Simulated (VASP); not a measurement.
# LaS: cell size against the level of theory, part 2 of 3

How close do the usual functionals, with and without dispersion, come to the cell of LaS? LASPH is on for some levels and off for others; the table marks which. The start is a cell from a database of measured crystal structures.

VASP 6.6.1, plane waves and PAW; the level of theory is named at each step.

Still holding for the runs below: This run has no spin polarisation. Its electron count is odd, so without a moment it is a metal by construction. The k-mesh is coarse for a metal.

So far. Step 2 (Relaxation with LDA): It ends with forces that vanish by symmetry and a pressure of -0.04 GPa. The volume lies -4.1 % from that of the database's start, which holds the thermal and zero-point expansion of its experiment. LDA is known to overbind. The conventional cell has a = 5.773 Å.

### 3. Relaxation with PBEsol

This step: PBEsol; plane waves and PAW (La, S) (VASP 6.6.1).

PBEsol restores the gradient expansion of exchange and is tuned for the cells of solids.

The input, INCAR:

```
SYSTEM = LaS
PREC = Accurate
ENCUT = 520
EDIFF = 1E-06
NELM = 100
ISMEAR = -1
SIGMA = 0.05
LREAL = .FALSE.
ALGO = Normal
GGA = PS
NBANDS = 14
LORBIT = 11
LWAVE = .FALSE.
LCHARG = .FALSE.
KPAR = 2
IBRION = 2
NSW = 60
ISIF = 3
EDIFFG = -0.01
```

The input, POSCAR:

```
LaS
1.0
    0.0000000000      2.9270000000      2.9270000000
    2.9270000000      0.0000000000      2.9270000000
    2.9270000000      2.9270000000      0.0000000000
La S
1 1
Direct
    0.0000000000      0.0000000000      0.0000000000
    0.5000000000      0.5000000000      0.5000000000
```

The input, KPOINTS:

```
Automatic mesh
0
Gamma
8 8 8
0 0 0
```

PAW data sets: La and S (PBE family, release 64).

The run is started by

```console
> mpirun -np 2 vasp_std
```

What it wrote:

```text
[banner, memory and clock lines left out]
running    2 mpi-ranks, on    1 nodes
 distrk:  each k-point on    1 cores,    2 groups
 distr:  one band on    1 cores,    1 groups

 POSCAR found type information on POSCAR LaS
 POSCAR found :  2 types and       2 ions
 [... a notice as in an earlier step ...]

 LDA part: xc-table for (Slater+PW92), standard interpolation
 POSCAR, INCAR and KPOINTS ok, starting setup
 FFT: planning ... GRIDC
 FFT: planning ... GRID_SOFT
 FFT: planning ... GRID
 WAVECAR not read
 entering main loop
       N       E                     dE             d eps       ncg     rms          rms(c)
DAV:   1     0.144353563136E+03    0.14435E+03   -0.60308E+03   820   0.156E+03
DAV:   2     0.166708918375E+01   -0.14269E+03   -0.13493E+03  1082   0.230E+02
DAV:   3    -0.133722891923E+02   -0.15039E+02   -0.14650E+02  1234   0.112E+02
DAV:   4    -0.143125266092E+02   -0.94024E+00   -0.78787E+00  1422   0.217E+01
DAV:   5    -0.143574550817E+02   -0.44928E-01   -0.44830E-01  1270   0.411E+00    0.458E+00
DAV:   6    -0.142095437384E+02    0.14791E+00   -0.42730E-01  1198   0.325E+00    0.311E+00
DAV:   7    -0.141923095336E+02    0.17234E-01   -0.10104E-01  1402   0.227E+00    0.133E+00
DAV:   8    -0.141928631624E+02   -0.55363E-03   -0.26786E-02  1304   0.150E+00    0.243E-01
DAV:   9    -0.141929148997E+02   -0.51737E-04   -0.53963E-03  1570   0.690E-01    0.136E-01
DAV:  10    -0.141934263755E+02   -0.51148E-03   -0.18135E-03  1150   0.403E-01    0.480E-02
DAV:  11    -0.141934603941E+02   -0.34019E-04   -0.93344E-04  1598   0.287E-01    0.481E-02
DAV:  12    -0.141935101038E+02   -0.49710E-04   -0.14049E-04  1162   0.103E-01    0.256E-02
DAV:  13    -0.141935292530E+02   -0.19149E-04   -0.67368E-05  1478   0.581E-02    0.198E-02
DAV:  14    -0.141935337482E+02   -0.44952E-05   -0.36320E-05  1166   0.554E-02    0.624E-03
DAV:  15    -0.141935339899E+02   -0.24171E-06   -0.28202E-06  1230   0.173E-02
   1 F= -.14193534E+02 E0= -.14188236E+02  d E =-.141935E+02
 curvature:   0.00 expect dE= 0.000E+00 dE for cont linesearch  0.000E+00
 trial: gam= 0.00000 g(F)=  0.582E-61 g(S)=  0.332E-01 ort = 0.000E+00 (trialstep = 0.100E+01)
 search vector abs. value=  0.332E-01
 bond charge predicted
       N       E                     dE             d eps       ncg     rms          rms(c)
DAV:   1    -0.143931552571E+02   -0.19962E+00   -0.62162E+00  1082   0.243E+01    0.291E+00
DAV:   2    -0.142370119223E+02    0.15614E+00   -0.44821E-01  1308   0.954E+00    0.111E+00
DAV:   3    -0.141932074561E+02    0.43804E-01   -0.21457E-01  1366   0.436E+00    0.601E-01
DAV:   4    -0.141938949868E+02   -0.68753E-03   -0.14865E-02  1384   0.131E+00    0.208E-01
DAV:   5    -0.141939922356E+02   -0.97249E-04   -0.34031E-03  1502   0.529E-01    0.138E-01
DAV:   6    -0.141941265636E+02   -0.13433E-03   -0.48022E-04  1512   0.136E-01    0.463E-02
DAV:   7    -0.141941089159E+02    0.17648E-04   -0.11979E-04  1364   0.100E-01    0.356E-02
DAV:   8    -0.141941161566E+02   -0.72407E-05   -0.14142E-05  1162   0.347E-02    0.169E-02
DAV:   9    -0.141941177633E+02   -0.16067E-05   -0.57146E-06  1298   0.171E-02    0.918E-03
DAV:  10    -0.141941198261E+02   -0.20628E-05   -0.88322E-06  1130   0.230E-02    0.315E-03
DAV:  11    -0.141941200608E+02   -0.23474E-06   -0.66692E-07   706   0.106E-02
   2 F= -.14194120E+02 E0= -.14188989E+02  d E =-.586071E-03
 trial-energy change:   -0.000586  1 .order    0.000124   -0.033199    0.033447
 step:   0.5141(harm=  0.4981)  dis= 0.00000  next Energy=   -14.202164 (dE=-0.863E-02)
 bond charge predicted
       N       E                     dE             d eps       ncg     rms          rms(c)
DAV:   1    -0.142503970439E+02   -0.56277E-01   -0.14576E+00  1058   0.114E+01    0.136E+00
DAV:   2    -0.142111345125E+02    0.39263E-01   -0.15227E-01  1378   0.512E+00    0.506E-01
DAV:   3    -0.142021106669E+02    0.90238E-02   -0.37235E-02  1372   0.167E+00    0.194E-01
DAV:   4    -0.142021504605E+02   -0.39794E-04   -0.14054E-03  1456   0.241E-01    0.137E-01
DAV:   5    -0.142021820717E+02   -0.31611E-04   -0.32413E-04  1458   0.129E-01    0.483E-02
DAV:   6    -0.142021992462E+02   -0.17175E-04   -0.12576E-04  1322   0.935E-02    0.932E-03
DAV:   7    -0.142022019740E+02   -0.27278E-05   -0.22563E-05  1534   0.391E-02    0.862E-03
DAV:   8    -0.142022031308E+02   -0.11568E-05   -0.32879E-06  1022   0.144E-02    0.394E-03
DAV:   9    -0.142022035974E+02   -0.46657E-06   -0.42137E-07   632   0.796E-03
   3 F= -.14202204E+02 E0= -.14196996E+02  d E =-.866961E-02
 curvature:  -0.25 expect dE=-0.245E-06 dE for cont linesearch -0.245E-06
 trial: gam=-0.00542 g(F)=  0.774E-65 g(S)=  0.985E-06 ort = 0.181E-03 (trialstep = 0.903E+00)
 search vector abs. value=  0.129E-09
 reached required accuracy - stopping structural energy minimisation
```

It took 26 s on 2 MPI ranks of Intel Xeon Platinum 8375C at 2.90GHz (Ice Lake), shared host; peak memory 0.38 GiB.

OUTCAR, selected parts (step 3):

```text
The static configuration has the point symmetry O_h .

 Found     29 irreducible k-points:

   NELECT =      17.0000    total number of electrons

 E-fermi :   9.0024

 k-point     1 :       0.0000    0.0000    0.0000
  band No.  band energies     occupation
    ...
      4      -7.4130      2.00000
      5      -4.8731      2.00000
      6       5.7974      2.00000
      7       5.7974      2.00000
      8       5.7974      2.00000
      9       9.1869      0.04874
     10       9.1869      0.04874
     11       9.1869      0.04874
     12      10.1996      0.00000
     13      10.1996      0.00000
    ...

 k-point     2 :       0.1250    0.0000    0.0000
  band No.  band energies     occupation
    ...
      4      -7.4223      2.00000
      5      -4.5520      2.00000
      6       5.2702      2.00000
      7       5.4709      2.00000
      8       5.4709      2.00000
      9       9.1349      0.13210
     10       9.4199      0.00047
     11       9.4199      0.00047
     12      10.5709      0.00000
     13      10.5709      0.00000
    ...

  Total       -0.0036888     -0.0036888     -0.0036888     -0.0000000     -0.0000000      0.0000000
  in kB       -0.1208613     -0.1208613     -0.1208613     -0.0000000     -0.0000000      0.0000000
  external PRESSURE =      -0.1208613 kB  Pullay stress =       0.0000000 kB

  energy-cutoff  :      520.00
  volume of cell :       48.90
      direct lattice vectors                 reciprocal lattice vectors
    -0.000000000  2.902414429  2.902414429    -0.172270367  0.172270367  0.172270367
     2.902414429 -0.000000000  2.902414429     0.172270367 -0.172270367  0.172270367
     2.902414429  2.902414429  0.000000000     0.172270367  0.172270367 -0.172270367

 POSITION                                       TOTAL-FORCE (eV/Angst)
 -----------------------------------------------------------------------------------
      0.00000     -0.00000      0.00000         0.000000      0.000000      0.000000
      2.90241      2.90241      2.90241         0.000000      0.000000     -0.000000
 -----------------------------------------------------------------------------------
    total drift:                                0.000000     -0.000000     -0.000000

  FREE ENERGIE OF THE ION-ELECTRON SYSTEM (eV)
  ---------------------------------------------------
  free  energy   TOTEN  =       -14.2022035974 eV

  energy  without entropy=      -14.1917875286  energy(sigma->0) =      -14.19699556

 total charge
# of ion       s       p       d       f       tot
--------------------------------------------------
    1        2.022   5.634   0.759   0.182   8.597
    2        1.318   2.422   0.000   0.000   3.740
--------------------------------------------------
tot          3.340   8.056   0.759   0.182  12.336

[... 8 parts as in an earlier step ...]

[... 5 further parts left out ...]
```

The PAW data sets were made with PBE, which is usual practice but a small mismatch for other functionals.

Relaxation path:

```tsv
step	energy less that of the first step (eV)	largest force (eV/Å)	pressure (GPa)	volume (Å³)
1	0.0000	0.0000	-2.16	50.15
2	-0.0006	0.0000	2.29	47.73
3	-0.0087	0.0000	-0.01	48.90
```

```tsv
conventional cell, symmetrised	before	after	change
a (Å)	5.854	5.805	-0.8 %
b (Å)	5.854	5.805	-0.8 %
c (Å)	5.854	5.805	-0.8 %
volume (Å³/atom)	25.08	24.45	-2.5 %
```

The relaxed structure:

```xyz
2
Lattice="0.0000 2.9024 2.9024 2.9024 0.0000 2.9024 2.9024 2.9024 0.0000" Properties=species:S:1:pos:R:3 pbc="T T T"
La    0.0000    0.0000    0.0000
S     2.9024    2.9024    2.9024
```

Numbers from this step:

```
free energy (TOTEN)             : -14.20 eV
energy at zero smearing         : -14.20 eV
Fermi energy                    : 9.002 eV
pressure                        : -0.01209 GPa
SCF cycles over all ionic steps : 35
```

It ends at 24.45 Å³/atom, -2.5 % from the start, with -0.01 GPa left. The conventional cell has a = 5.805 Å.

### 4. Relaxation with r2SCAN

This step: r2SCAN; plane waves and PAW (La, S) (VASP 6.6.1).

r2SCAN adds the kinetic-energy density, costs more than a GGA and is run with LASPH.

Changes to INCAR since step 3:

```diff
@@ -9,3 +9,4 @@
 ALGO = Normal
-GGA = PS
+METAGGA = R2SCAN
+LASPH = .TRUE.
 NBANDS = 14
```

POSCAR is that of step 3.

KPOINTS is that of step 3.

The run is started by

```console
> mpirun -np 2 vasp_std
```

What it wrote:

```text
[banner, memory and clock lines left out]
running    2 mpi-ranks, on    1 nodes
[...]
[... a notice as in an earlier step ...]

 LDA part: xc-table for (None), standard interpolation
 POSCAR, INCAR and KPOINTS ok, starting setup
[...]
entering main loop
       N       E                     dE             d eps       ncg     rms          rms(c)
DAV:   1     0.118361732635E+03    0.11836E+03   -0.62490E+03   820   0.160E+03
DAV:   2    -0.310151892650E+02   -0.14938E+03   -0.14167E+03  1116   0.242E+02
DAV:   3    -0.463073130335E+02   -0.15292E+02   -0.14854E+02  1274   0.115E+02
DAV:   4    -0.471728105663E+02   -0.86550E+00   -0.74883E+00  1412   0.220E+01
[...]
DAV:  13    -0.426314501895E+02   -0.20649E-04   -0.84596E-05  1206   0.777E-02    0.144E-02
DAV:  14    -0.426314541027E+02   -0.39132E-05   -0.21762E-05  1498   0.353E-02    0.902E-03
DAV:  15    -0.426314540728E+02    0.29865E-07   -0.39687E-06  1184   0.157E-02
   1 F= -.42631454E+02 E0= -.42626327E+02  d E =-.426315E+02
[...]
2 F= -.42631746E+02 E0= -.42626515E+02  d E =-.291564E-03
 trial-energy change:   -0.000292  1 .order   -0.000386   -0.012632    0.011860
 step:   0.5100(harm=  0.5158)  dis= 0.00000  next Energy=   -42.634663 (dE=-0.321E-02)
[...]
N       E                     dE             d eps       ncg     rms          rms(c)
DAV:   1    -0.426471732818E+02   -0.15428E-01   -0.51851E-01  1082   0.681E+00    0.782E-01
DAV:   2    -0.426372901113E+02    0.98832E-02   -0.38227E-02  1360   0.257E+00    0.337E-01
DAV:   3    -0.426345291208E+02    0.27610E-02   -0.13903E-02  1358   0.108E+00    0.169E-01
DAV:   4    -0.426345676093E+02   -0.38489E-04   -0.49114E-04  1424   0.202E-01    0.108E-01
DAV:   5    -0.426346173558E+02   -0.49746E-04   -0.22199E-04  1254   0.110E-01    0.421E-02
DAV:   6    -0.426346352134E+02   -0.17858E-04   -0.63809E-05  1470   0.510E-02    0.135E-02
DAV:   7    -0.426346368548E+02   -0.16414E-05   -0.55283E-06  1210   0.157E-02    0.153E-02
DAV:   8    -0.426346349446E+02    0.19102E-05   -0.14075E-06   982   0.127E-02    0.536E-03
DAV:   9    -0.426346349087E+02    0.35923E-07   -0.29905E-06   948   0.133E-02
   3 F= -.42634635E+02 E0= -.42629456E+02  d E =-.318084E-02
[...]
reached required accuracy - stopping structural energy minimisation
```

Wall time 82 s (2 MPI ranks); peak memory 0.39 GiB.

From OUTCAR (step 4):

```text
  Total       -0.0001141     -0.0001141     -0.0001141      0.0000000      0.0000000     -0.0000000
  in kB       -0.0035904     -0.0035904     -0.0035904      0.0000000      0.0000000     -0.0000000
  external PRESSURE =      -0.0035904 kB  Pullay stress =       0.0000000 kB

 POSITION                                       TOTAL-FORCE (eV/Angst)
 -----------------------------------------------------------------------------------
      0.00000      0.00000      0.00000         0.000000      0.000000      0.000000
      2.94204      2.94204      2.94204        -0.000000     -0.000000     -0.000000
 -----------------------------------------------------------------------------------
    total drift:                                0.000000     -0.000000      0.000000

  FREE ENERGIE OF THE ION-ELECTRON SYSTEM (eV)
  ---------------------------------------------------
  free  energy   TOTEN  =       -42.6346349087 eV

  energy  without entropy=      -42.6242772373  energy(sigma->0) =      -42.62945607

[... 2 parts as in an earlier step ...]

[... 2 further parts left out ...]
[key lines of the parts left out:]
E-fermi :   9.0093
```

Step by step:

```tsv
step	energy less that of the first step (eV)	largest force (eV/Å)	pressure (GPa)	volume (Å³)
1	0.0000	0.0000	1.33	50.15
2	-0.0003	0.0000	-1.22	51.68
3	-0.0032	0.0000	0.00	50.93
```

```tsv
conventional cell, symmetrised	before	after	change
a (Å)	5.854	5.884	+0.5 %
b (Å)	5.854	5.884	+0.5 %
c (Å)	5.854	5.884	+0.5 %
volume (Å³/atom)	25.08	25.47	+1.5 %
```

The relaxed structure:

```
La S
1.0
     0.00000    2.94204    2.94204
     2.94204    0.00000    2.94204
     2.94204    2.94204    0.00000
La S
1 1
Direct
  0.00000 0.00000 0.00000
  0.50000 0.50000 0.50000
```

It ends at 25.47 Å³/atom, +1.5 % from the start, with 0.00 GPa left. The conventional cell has a = 5.884 Å.

### 5. Relaxation with r2SCAN + rVV10

This step: r2SCAN with rVV10; plane waves and PAW (La, S) (VASP 6.6.1).

LUSE_VDW switches on a nonlocal correlation term for dispersion.

Changes to INCAR since step 4:

```diff
@@ -10,2 +10,6 @@
 METAGGA = R2SCAN
+LUSE_VDW = .TRUE.
+IVDW_NL = 2
+BPARAM = 11.95
+CPARAM = 0.0093
 LASPH = .TRUE.
```

POSCAR is that of step 4.

KPOINTS is that of step 4.

The run is started by

```console
> mpirun -np 2 vasp_std
```

What it wrote:

```text
[banner, memory and clock lines left out]
running    2 mpi-ranks, on    1 nodes
[...]
|                                                                             |
|               ----> ADVICE to this user running VASP <----                  |
|                                                                             |
|     You have switched on vdW-DFT.                                           |
|     This routine was written and supplied by Jiri Klimes. We recommend      |
|     that you carefully read and cite the following publications:            |
|       J. Klimes, D.R. Bowler, A. Michelides                                 |
|          J. Phys.: Cond Matt. 22 022201 (2010)                              |
|       J. Klimes, D.R. Bowler, A. Michelides                                 |
|          Phys. Rev. B. 83, 195131 (2011)                                    |
|     and references therein.                                                 |
|                                                                             |

[...]
DAV:   4    -0.423426827294E+02   -0.56655E-05   -0.75133E-05  1422   0.787E-02    0.418E-02
Total rVV10 correction in eV:      0.2902981    17.8714561
Total rVV10 correction in eV:      0.2902981    17.8714561
DAV:   5    -0.423426847378E+02   -0.20084E-05   -0.36079E-05  1386   0.440E-02    0.162E-02
Total rVV10 correction in eV:      0.2903031    17.8714509
Total rVV10 correction in eV:      0.2903031    17.8714509
DAV:   6    -0.423426815894E+02    0.31484E-05   -0.67012E-06  1466   0.165E-02    0.374E-03
Total rVV10 correction in eV:      0.2903011    17.8714487
Total rVV10 correction in eV:      0.2903011    17.8714487
DAV:   7    -0.423426791384E+02    0.24510E-05   -0.54411E-07   658   0.675E-03    0.614E-03
Total rVV10 correction in eV:      0.2902959    17.8714492
Total rVV10 correction in eV:      0.2902959    17.8714492
DAV:   8    -0.423426786807E+02    0.45774E-06   -0.17603E-07   646   0.676E-03
Total rVV10 correction in eV:      0.2902874    17.8714483
Total rVV10 correction in eV:      0.2902874    17.8714483
Total rVV10 correction in eV:      0.2902887    17.8714477
Total rVV10 correction in eV:      0.2902887    17.8714477
   3 F= -.42342679E+02 E0= -.42337542E+02  d E =-.573868E-03
[...]
reached required accuracy - stopping structural energy minimisation
```

It took 3.1 min on 2 MPI ranks; peak memory 0.64 GiB; 6.1 min of CPU time.

Parts of OUTCAR (step 5):

```text
  Total       -0.0050134     -0.0050134     -0.0050134      0.0000000      0.0000000      0.0000000
  in kB       -0.1591231     -0.1591231     -0.1591231      0.0000000      0.0000000      0.0000000
  external PRESSURE =      -0.1591231 kB  Pullay stress =       0.0000000 kB

 POSITION                                       TOTAL-FORCE (eV/Angst)
 -----------------------------------------------------------------------------------
      0.00000      0.00000      0.00000        -0.000000     -0.000000      0.000000
      2.93333      2.93333      2.93333         0.000000      0.000000     -0.000000
 -----------------------------------------------------------------------------------
    total drift:                               -0.000000     -0.000000      0.000000

  FREE ENERGIE OF THE ION-ELECTRON SYSTEM (eV)
  ---------------------------------------------------
  free  energy   TOTEN  =       -42.3426786807 eV

  energy  without entropy=      -42.3324054390  energy(sigma->0) =      -42.33754206

[... 2 parts as in an earlier step ...]

[... 2 further parts left out ...]
[key lines of the parts left out:]
E-fermi :   9.0649
```

Relaxation path:

```tsv
step	energy less that of the first step (eV)	largest force (eV/Å)	pressure (GPa)	volume (Å³)
1	0.0000	0.0000	0.55	50.15
2	-0.0001	0.0000	-0.52	50.78
3	-0.0006	0.0000	-0.02	50.48
```

```tsv
conventional cell, symmetrised	before	after	change
a (Å)	5.854	5.867	+0.2 %
b (Å)	5.854	5.867	+0.2 %
c (Å)	5.854	5.867	+0.2 %
volume (Å³/atom)	25.08	25.24	+0.6 %
```

The relaxed structure:

```xyz
2
Lattice="0.0000 2.9333 2.9333 2.9333 0.0000 2.9333 2.9333 2.9333 0.0000" Properties=species:S:1:pos:R:3 pbc="T T T"
La    0.0000    0.0000    0.0000
S     2.9333    2.9333    2.9333
```

It ends at 25.24 Å³/atom, +0.6 % from the start, with -0.02 GPa left. The conventional cell has a = 5.867 Å. Against plain r2SCAN, the dispersion term moves a by -0.3 %.

(Continued in part 3 of 3.)

[Lines on the potential files, build, host, timing and source positions are cut from VASP's logs without a mark.]

[Logs are printed without paths, hosts, clocks, repeated set-up lines and the standing remarks that a program may print on its own settings, such as how far it seeks lower states.]

[Hosts, paths, dates, database ids (printed as entryN), source tags and the programs' standing remarks are cut or masked in the printed files.]

[A measured line is paired with the nearest computed mode of its activity, which favours agreement.]

[In band tables of VASP the shares of atoms and orbitals are scaled to a sum of 1 inside the atoms' spheres.]
